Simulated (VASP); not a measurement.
# Cu3Pd (P4/mmm) in VASP: notebook

The runs below take Cu3Pd through relaxation of cell and atoms, with PBEsol.

Everything below comes from runs of VASP 6.6.1. Logs are shortened: lines on timing, memory, paths and dates and some standing lists are left out, and cuts for length are marked.

## (1) The crystal as given

It takes space group P4/mmm (No. 123, tetragonal). Conventional cell: a = 3.697 Å, b = 3.697 Å, c = 3.659 Å, α = 90.00°, β = 90.00°, γ = 90.00°. Cu (site symmetry mmm) has 8 Cu at 2.60 to 2.61 Å and 4 Pd at 2.60 Å as nearest neighbours. Cu (site symmetry 4/mmm) is surrounded by 8 Cu at 2.60 Å and 4 Pd at 2.61 Å. Pd (site symmetry 4/mmm) has 12 Cu at 2.60 to 2.61 Å as nearest neighbours.

## (2) Relaxation of cell and atoms, PBEsol

INCAR reads:

```
ALGO = Normal
EDIFF = 1E-7
EDIFFG = -0.005
ENCUT = 600
GGA = PS
IBRION = 2
ISIF = 3
ISMEAR = 0
LASPH = True
LCHARG = False
LREAL = False
LWAVE = False
NELM = 100
NSW = 100
PREC = Accurate
SIGMA = 0.1
```

KPOINTS reads:

```
k-points
0
Gamma
  12 12 12
```

POSCAR reads:

```
Cu3Pd
1.0
    3.6970000000      0.0000000000      0.0000000000
    0.0000000000      3.6970000000      0.0000000000
    0.0000000000      0.0000000000      3.6590000000
Cu Pd
3 1
Direct
    0.0000000000      0.5000000000      0.5000000000
    0.5000000000      0.0000000000      0.5000000000
    0.5000000000      0.5000000000      0.0000000000
    0.0000000000      0.0000000000      0.0000000000
```

Potentials or basis: VASP PAW PBE potentials, release 64 (Cu, Pd).

Run with:

```bash
$ cat potpaw_PBE.64/Cu/POTCAR potpaw_PBE.64/Pd/POTCAR > POTCAR
$ mpirun -np 1 vasp_std > vasp.out
```

OUTCAR:

```text
EDIFF = 1E-7
   EDIFFG = -0.005
   ENCUT = 600
   GGA = PS
   IBRION = 2
   ISIF = 3
   ISMEAR = 0
   LASPH = True
   LREAL = False
   NELM = 100
   NSW = 100
   PREC = Accurate

 ion  position               nearest neighbor table
   1  0.000  0.500  0.500-   3 2.60   4 2.60   3 2.60   4 2.60   4 2.60   4 2.60   3 2.60   3 2.60
                             2 2.61   2 2.61   2 2.61   2 2.61
   2  0.500  0.000  0.500-   3 2.60   4 2.60   3 2.60   4 2.60   3 2.60   3 2.60   4 2.60   4 2.60
                             1 2.61   1 2.61   1 2.61   1 2.61
   3  0.500  0.500  0.000-   1 2.60   2 2.60   1 2.60   2 2.60   2 2.60   2 2.60   1 2.60   1 2.60
                             4 2.61   4 2.61   4 2.61   4 2.61
   4  0.000  0.000  0.000-   1 2.60   2 2.60   1 2.60   2 2.60   1 2.60   1 2.60   2 2.60   2 2.60
                             3 2.61   3 2.61   3 2.61   3 2.61

  LATTYP: Found a simple tetragonal cell.
 ALAT       =     3.6970000000
 C/A-ratio  =     0.9897213957

  Lattice vectors:

 A1 = (   3.6970000000,   0.0000000000,   0.0000000000)
 A2 = (   0.0000000000,   3.6970000000,   0.0000000000)
 A3 = (   0.0000000000,   0.0000000000,   3.6590000000)

Analysis of symmetry for initial positions (statically):
=====================================================================
 Subroutine PRICEL returns:
 Original cell was already a primitive cell.

 Routine SETGRP: Setting up the symmetry group for a
 simple tetragonal supercell.

 Subroutine GETGRP returns: Found 16 space group operations
 (whereof 16 operations were pure point group operations)
 out of a pool of 16 trial point group operations.

The static configuration has the point symmetry D_4h.

Analysis of symmetry for dynamics (positions and initial velocities):
=====================================================================
 Subroutine PRICEL returns:
 Original cell was already a primitive cell.

 Routine SETGRP: Setting up the symmetry group for a
 simple tetragonal supercell.

 Subroutine GETGRP returns: Found 16 space group operations
 (whereof 16 operations were pure point group operations)
 out of a pool of 16 trial point group operations.

The dynamic configuration has the point symmetry D_4h.

 Subroutine INISYM returns: Found 16 space group operations
 (whereof 16 operations are pure point group operations),
 and found     1 'primitive' translations

----------------------------------------------------------------------------------------

                                     Primitive cell

  volume of cell :      50.0105

  direct lattice vectors                    reciprocal lattice vectors
     3.697000000  0.000000000  0.000000000     0.270489586  0.000000000  0.000000000
     0.000000000  3.697000000  0.000000000     0.000000000  0.270489586  0.000000000
     0.000000000  0.000000000  3.659000000     0.000000000  0.000000000  0.273298715

  length of vectors
     3.697000000  3.697000000  3.659000000     0.270489586  0.270489586  0.273298715

  position of ions in fractional coordinates (direct lattice)
     0.000000000  0.500000000  0.500000000
     0.500000000  0.000000000  0.500000000
     0.500000000  0.500000000  0.000000000
     0.000000000  0.000000000  0.000000000

  ion indices of the primitive-cell ions
   primitive index   ion index
                 1           1
                 2           2
                 3           3
                 4           4

----------------------------------------------------------------------------------------

 KPOINTS: k-points

Automatic generation of k-mesh.
 Grid dimensions read from file:
 generate k-points for:   12   12   12

 Generating k-lattice:

  Cartesian coordinates                     Fractional coordinates (reciprocal lattice)
     0.022540799  0.000000000  0.000000000     0.083333333  0.000000000  0.000000000
     0.000000000  0.022540799  0.000000000     0.000000000  0.083333333  0.000000000
     0.000000000  0.000000000  0.022774893     0.000000000  0.000000000  0.083333333

  Length of vectors
     0.022540799  0.022540799  0.022774893

  Shift w.r.t. Gamma in fractional coordinates (k-lattice)
     0.000000000  0.000000000  0.000000000

 Subroutine IBZKPT returns following result:
 ===========================================

 Found    196 irreducible k-points:

 Following reciprocal coordinates:
            Coordinates               Weight
  0.000000  0.000000  0.000000      1.000000
  0.083333  0.000000  0.000000      4.000000
  0.166667  0.000000  0.000000      4.000000
  0.250000  0.000000  0.000000      4.000000
  0.333333  0.000000  0.000000      4.000000
  0.416667  0.000000  0.000000      4.000000
[... 16 lines left out ...]
  0.333333  0.333333  0.000000      4.000000
  0.416667  0.333333  0.000000      8.000000
 [... further k-points ...]
   k-points           NKPTS =    196   k-points in BZ     NKDIM =    196   number of bands    NBANDS=     25
   number of dos      NEDOS =    301   number of ions     NIONS =      4
   total plane-waves  NPLWV =  27000
   dimension x,y,z NGX =    30 NGY =   30 NGZ =   30
   dimension x,y,z NGXF=    60 NGYF=   60 NGZF=   60
   ions per type =               3   1
   NGX,Y,Z   is equivalent  to a cutoff of  13.49, 13.49, 13.63 a.u.
   NGXF,Y,Z  is equivalent  to a cutoff of  26.98, 26.98, 27.26 a.u.
 SYSTEM =  unknown system
   PREC   = accura    normal or accurate (medium, high low for compatibility)
   ISTART =      0    job   : 0-new  1-cont  2-samecut
   ICHARG =      2    charge: 1-file 2-atom 10-const
   ISPIN  =      1    spin polarized calculation?
   LNONCOLLINEAR =      F non collinear calculations
   LSORBIT =      F    spin-orbit coupling
   LASPH  =      T    aspherical Exc in radial PAW
   ENCUT  =  600.0 eV  44.10 Ry    6.64 a.u.   7.38  7.38  7.31*2*pi/ulx,y,z
   NELM   =    100;   NELMIN=  2; NELMDL= -5     # of ELM steps
   EDIFF  = 0.1E-06   stopping-criterion for ELM
   LREAL  =      F    real-space projection
   EDIFFG = -.5E-02   stopping-criterion for IOM
   NSW    =    100    number of steps for IOM
   IBRION =      2    ionic relax: 0-MD 1-quasi-New 2-CG
   NFREE  =      1    steps in history (QN), initial steepest desc. (CG)
   ISIF   =      3    stress and relaxation
   ISYM   =      2    0-nonsym 1-usesym 2-fastsym
   POTIM  = 0.5000    time-step for ionic-motion
   TEBEG  =    0.0;   TEEND  =   0.0 temperature during run
   PSTRESS=    0.0 pullay stress
   NELECT =      43.0000    total number of electrons
   NUPDOWN=      -1.0000    fix difference up-down
   EMIN   =  10.00;   EMAX   =-10.00  energy-range for DOS
   EFERMI =   0.00;   METHOD = LEGACY
   ISMEAR =     0;   SIGMA  =   0.10  broadening in eV -4-tet -1-fermi 0-gaus
   EFERMI_NEDOS =   21; number of points for ismear=-14 and -15
   IALGO  =     38    algorithm
   IMIX   =      4    mixing-type and parameters
     AMIX     =   0.40;   BMIX     =  1.00
     AMIX_MAG =   1.60;   BMIX_MAG =  1.00
  volume/ion in A,a.u.               =      12.50        84.37
  Fermi-wavevector in a.u.,A,eV,Ry     =   1.556720  2.941775 32.972054  2.423378
  Thomas-Fermi vector in A             =   2.660475
   LORBIT       =      0    0 simple, 1 ext, 2 COOP (PROOUT), +10 PAW based schemes
   GGA     = PS    functional components
   LHFCALC =     F    Hartree Fock is set to
   AEXX    =    0.0000 exact exchange contribution
   IVDW    =     0    specifies the selected vdW correction
   LEPSILON=     F    determine dielectric tensor
   LRPA    =     F    only Hartree local field effects (RPA)
 conjugate gradient relaxation of ions
 non-spin polarized calculation
 Gauss-broadening in eV      SIGMA  =   0.10
  energy-cutoff  :      600.00
  volume of cell :       50.01
 maximum number of plane-waves:      1703
 NGX is ok and might be reduce to    30
   NGX = 15   NGY = 15   NGZ = 15

--------------------------------------- Ionic step        1  -------------------------------------------

 number of electron      43.0000026 magnetization

 Free energy of the ion-electron system (eV)
  ---------------------------------------------------
  ext. energy  EPLUGINS =         0.00000000
  ---------------------------------------------------
  free energy    TOTEN  =       -19.27313731 eV

  energy without entropy =      -19.26652183  energy(sigma->0) =      -19.26982957

------------------------ aborting loop because EDIFF is reached ----------------------------------------

  FORCE on cell =-STRESS in cart. coord.  units (eV):
  Direction    XX          YY          ZZ          XY          YZ          ZX
  --------------------------------------------------------------------------------------
  -------------------------------------------------------------------------------------
  Total       -1.1925585     -1.1925585     -1.0256701      0.0000000      0.0000000      0.0000000
  in kB      -38.2057715    -38.2057715    -32.8591995      0.0000000      0.0000000      0.0000000
  external PRESSURE =     -36.4235808 kB  Pullay stress =       0.0000000 kB
[... 251 lines left out ...]
  energy  without entropy=      -19.2798410216  energy(sigma->0) =      -19.28305762

--------------------------------------- Ionic step        8  -------------------------------------------

 number of electron      42.9999991 magnetization

 Free energy of the ion-electron system (eV)
  ---------------------------------------------------
  ext. energy  EPLUGINS =         0.00000000
  ---------------------------------------------------
  free energy    TOTEN  =       -19.28666378 eV

  energy without entropy =      -19.28020823  energy(sigma->0) =      -19.28343600

 E-fermi :   8.2348     XC(G=0): -13.1834

 val. band max:        8.2308849280   @ k =   0.3333   0.0833   0.4167
 cond. band min:       8.2541594700   @ k =   0.5000   0.5000   0.2500
 fundamental gap:      0.0232745420
 Fermi energy:         8.2347613909

 k-point     1 :       0.0000    0.0000    0.0000
  band No.  band energies     occupation
      1      -0.5777      2.00000
      2       2.9465      2.00000
      3       2.9466      2.00000
      4       3.7110      2.00000
      5       3.7111      2.00000
      6       3.7111      2.00000
[... 661 lines left out ...]
     24      11.5504      0.00000
     25      16.1140      0.00000

 [... further k-points ...]
[... 5 lines left out ...]
  --------------------------------------------------------------------------------------
  -------------------------------------------------------------------------------------
  Total       -0.0139933     -0.0139933     -0.0115876      0.0000000     -0.0000000     -0.0000000
  in kB       -0.4582234     -0.4582234     -0.3794476      0.0000000     -0.0000000     -0.0000000
  external PRESSURE =      -0.4319648 kB  Pullay stress =       0.0000000 kB
[... 19 lines left out ...]
  FREE ENERGIE OF THE ION-ELECTRON SYSTEM (eV)
  ---------------------------------------------------
  free  energy   TOTEN  =       -19.2866637784 eV

  energy  without entropy=      -19.2802082289  energy(sigma->0) =      -19.28343600

 reached required accuracy - stopping structural energy minimisation
```

Wall time 12 min (1 thread of AMD EPYC 9R45 (Zen 5), shared host); peak memory 0.37 GiB.

Results:

```yaml
Free_energy: -19.2867 eV
Relaxed_volume: 12.23 Å³/atom
Relaxed_cell: a = 3.658 Å, b = 3.658 Å, c = 3.657 Å, α = 90.00°, β = 90.00°, γ = 90.00°
Space_group_after_relaxing_to_0.05_Å: Pm-3m (No. 221)
Energy_gained_by_relaxing: 3.4 meV/atom
Ionic_steps: 8
Pressure_after_relaxing: 0.0 GPa
Band_gap_on_the_k_mesh: none (metal or under the smearing width)
```

Step by step:
```
step  energy change (eV)  largest force (eV/Å)  pressure (GPa)  volume (Å³)
   1              0.0000                0.0000           -3.64        50.01
   2             -0.0031                0.0000            3.52        47.98
   3             -0.0130                0.0000            0.03        48.91
   4             -0.0130                0.0000           -0.04        48.93
   5             -0.0132                0.0000           -0.02        48.93
   6             -0.0135                0.0000           -0.07        48.93
   7             -0.0131                0.0000           -0.05        48.92
   8             -0.0135                0.0000           -0.04        48.93
```

Final structure:
```xyz
4
Lattice="3.6576 0.0000 0.0000 0.0000 3.6576 0.0000 0.0000 0.0000 3.6574" Properties=species:S:1:pos:R:3 pbc="T T T"
Cu    0.0000    1.8288    1.8287
Cu    1.8288    0.0000    1.8287
Cu    1.8288    1.8288    3.6574
Pd    0.0000    0.0000    0.0000
```

Caveat: the PAW data sets were made with another functional, which shifts forces and pressure a little.

## (3) Relaxation of cell and atoms, PBEsol (cell and atoms relaxed tightly for response)

INCAR reads:

```
SYSTEM = Cu3Pd
PREC = Accurate
ENCUT = 600
EDIFF = 1E-6
ISMEAR = -1
SIGMA = 0.15
LREAL = .False.
LASPH = .True.
NELM = 100
ALGO = Normal
ISIF = 3
LWAVE = .False.
LCHARG = .False.
GGA = PS
IBRION = 2
NSW = 80
EDIFFG = -0.001
```

KPOINTS reads:

```
regular mesh
0
Gamma
  12 12 12
  0 0 0
```

POSCAR reads:

```
Cu3Pd
1.0
    3.6539119213      0.0000000000      0.0000000000
    0.0000000000      3.6539119213      0.0000000000
    0.0000000000      0.0000000000      3.6535840197
Cu Pd
3 1
Direct
    0.0000000000      0.5000000000      0.5000000000
    0.5000000000      0.0000000000      0.5000000000
    0.5000000000      0.5000000000      0.0000000000
    0.0000000000      0.0000000000      0.0000000000
```

Potentials or basis: VASP PAW PBE potentials, release 64 (Cu, Pd).

Run with:

```bash
$ cat potpaw_PBE.64/Cu/POTCAR potpaw_PBE.64/Pd/POTCAR > POTCAR
$ mpirun -np 1 vasp_std > vasp.out
```

It took 12 min on 1 thread of Intel Xeon 6975P-C (Granite Rapids), shared host; peak memory 0.38 GiB.

It converged, with:

```yaml
Free_energy: -19.3346 eV
Relaxed_volume: 12.24 Å³/atom
Relaxed_cell: a = 3.658 Å, b = 3.658 Å, c = 3.658 Å, α = 90.00°, β = 90.00°, γ = 90.00°
Space_group_after_relaxing_to_0.05_Å: Pm-3m (No. 221)
Energy_gained_by_relaxing: 0.1 meV/atom
Ionic_steps: 7
Pressure_after_relaxing: 0.0 GPa
Band_gap_on_the_k_mesh: none (metal or under the smearing width)
```

The path:
```tsv
step	energy change (eV)	largest force (eV/Å)	pressure (GPa)	volume (Å³)
1	0.0000	0.0000	0.70	48.78
2	0.0001	0.0000	-0.75	49.16
3	-0.0003	0.0000	0.03	48.95
4	-0.0003	0.0000	-0.02	48.96
5	-0.0003	0.0000	0.01	48.95
6	-0.0003	0.0000	0.00	48.95
7	-0.0003	0.0000	-0.01	48.95
```

Final structure:
```cif
data_structure
_symmetry_space_group_name_H-M 'P 1'
_symmetry_Int_Tables_number 1
_cell_length_a 3.6583
_cell_length_b 3.6583
_cell_length_c 3.6580
_cell_angle_alpha 90.000
_cell_angle_beta 90.000
_cell_angle_gamma 90.000
_cell_volume 48.95
loop_
_atom_site_label
_atom_site_type_symbol
_atom_site_fract_x
_atom_site_fract_y
_atom_site_fract_z
_atom_site_occupancy
Cu1 Cu 0.00000 0.50000 0.50000 1
Cu2 Cu 0.50000 0.00000 0.50000 1
Cu3 Cu 0.50000 0.50000 0.00000 1
Pd1 Pd 0.00000 0.00000 0.00000 1
```

Levels at points of the mesh, in eV from the Fermi level:
| k point | band 19 | band 20 | band 21 | band 22 | band 23 | band 24 | band 25 |
| --- | --- | --- | --- | --- | --- | --- | --- |
| (0.00, 0.00, 0.00) | -0.42 | -0.42 | -0.42 | 2.05 | 2.05 | 2.05 | 8.42 |
| (0.50, 0.00, 0.00) | -1.55 | -1.22 | -1.22 | -0.44 | 7.06 | 7.06 | 7.28 |
| (0.50, 0.50, 0.00) | -1.64 | -1.64 | 0.03 | 0.03 | 1.13 | 1.26 | 9.43 |
| (0.00, 0.00, 0.50) | -1.55 | -1.22 | -1.22 | -0.44 | 7.06 | 7.06 | 7.28 |
| (0.50, 0.00, 0.50) | -1.64 | -1.64 | 0.03 | 0.03 | 1.13 | 1.26 | 9.43 |
| (0.50, 0.50, 0.50) | -0.90 | -0.77 | -0.77 | -0.23 | -0.23 | -0.23 | 5.04 |

Caveat: the PAW data sets were made with another functional, which shifts forces and pressure a little. Zero-point motion and thermal expansion aren't in these numbers.
